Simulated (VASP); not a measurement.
Input of a VASP 6.6.1 run:

File INCAR:

```
PREC = Accurate
ENCUT = 520
EDIFF = 1E-6
ISMEAR = -1
SIGMA = 0.1
LREAL = False
LASPH = True
NELM = 100
ALGO = Normal
ISIF = 2
LWAVE = False
LCHARG = True
GGA = PE
IVDW = 12
LELF = True
LVHAR = True
NBANDS = 12
```

The input KPOINTS:

```
regular mesh
0
Gamma
  12 12 12
```

File POSCAR:

```
Sb
1.0
    2.1039995889      1.2147447291      3.4359516067
   -2.1039995889      1.2147447291      3.4359516067
    0.0000000000     -2.4294894581      3.4359516067
Sb
2
Direct
    0.2499831540      0.2499831540      0.2499831540
    0.7500168460      0.7500168460      0.7500168460
```

Potentials or basis: VASP PAW PBE potentials, release 64 (Sb).

The run is started by

```bash
$ cat potpaw_PBE.64/Sb/POTCAR > POTCAR
$ mpirun -np 1 vasp_std > vasp.out
```

Question: What does it give for the pressure?

Answer: 6.6 GPa.

Question: Estimate the dispersion energy per atom.

Answer: -0.543 eV.

Caveat: the cell stands under pressure.

The PBE+D3(BJ) single point behind this (2 atoms in its input) took 36 s of wall time on one MPI rank of Intel Xeon 6975P-C (Granite Rapids). The host was shared, so the time is rough.
